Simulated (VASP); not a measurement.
Set up this calculation in VASP 6.6.1, as the native input.

| Property | Result |
| --- | --- |
| Task | molecular dynamics |
| Functional | optPBE-vdW |
| Potentials or basis | VASP PAW PBE potentials, release 64 (Ti_sv, Mg) |
| Cutoff | 420 eV |
| k mesh | 2 × 2 × 2 |
| Occupations | methfessel-paxton, width 0.2 eV |
| Spin | no spin polarisation |
| Supercell matrix | [1, 0, 0, 0, 1, 0, 0, 0, 1] |
| Temperature | 700 |
| Further INCAR settings | PREC = Normal; LREAL = Auto; ALGO = Fast; EDIFF = 1e-05; ISYM = 0; IBRION = 0; POTIM = 3; NSW = 30 |

The structure of MgTi lies in POSCAR:

```
MgTi
1.0
    6.2190062245      0.0000000000      0.0000000000
   -3.1095031122      5.3858173767      0.0000000000
    0.0000000000      0.0000000000      4.9004301544
Ti Mg
4 4
Cartesian
   -1.7224284019      4.5849894193      2.4502150772
    0.0000000000      1.6016559148      2.4502150772
    1.7224284020      4.5849894193      2.4502150772
    0.0000000000      0.0000000000      0.0000000000
    3.1095031126      1.7952724587      2.4502150772
    0.0000000000      5.3189470682      0.0000000000
    1.4968401702      2.7263438426      0.0000000000
   -1.4968401701      2.7263438426      0.0000000000
```

The cell comes from a database or a generator and needn't be the stable form of this composition.

The cell isn't the ideal one: volume scaled by 1.04.

The input as run:

INCAR

```
SYSTEM = MgTi
  AGGAC = 0.0
  ALGO = Fast
  EDIFF = 1E-5
  ENCUT = 420
  GGA = OR
  IBRION = 0
  ISIF = 2
  ISMEAR = 1
  ISYM = 0
  LASPH = .TRUE.
  LCHARG = .FALSE.
  LREAL = Auto
  LUSE_VDW = .TRUE.
  LWAVE = .FALSE.
  MDALGO = 2
  NELM = 80
  NELMIN = 4
  NSW = 30
  POTIM = 3
  PREC = Normal
  RANDOM_SEED = 692326 0 0
  SIGMA = 0.2
  SMASS = 1
  TEBEG = 700
  TEEND = 700
```

KPOINTS

```
k-points
0
G
  2 2 2
  0 0 0
```

Potentials or basis: VASP PAW PBE potentials, release 64 (Ti_sv, Mg).

Command:

```console
$ cat potpaw_PBE.64/Ti_sv/POTCAR potpaw_PBE.64/Mg/POTCAR > POTCAR
$ mpirun -np 1 vasp_std > vasp.out
```

It took 19 min on 1 thread of Intel(R) Xeon(R) Platinum 8488C (Sapphire Rapids), on a shared host, peak memory 0.41 GiB.
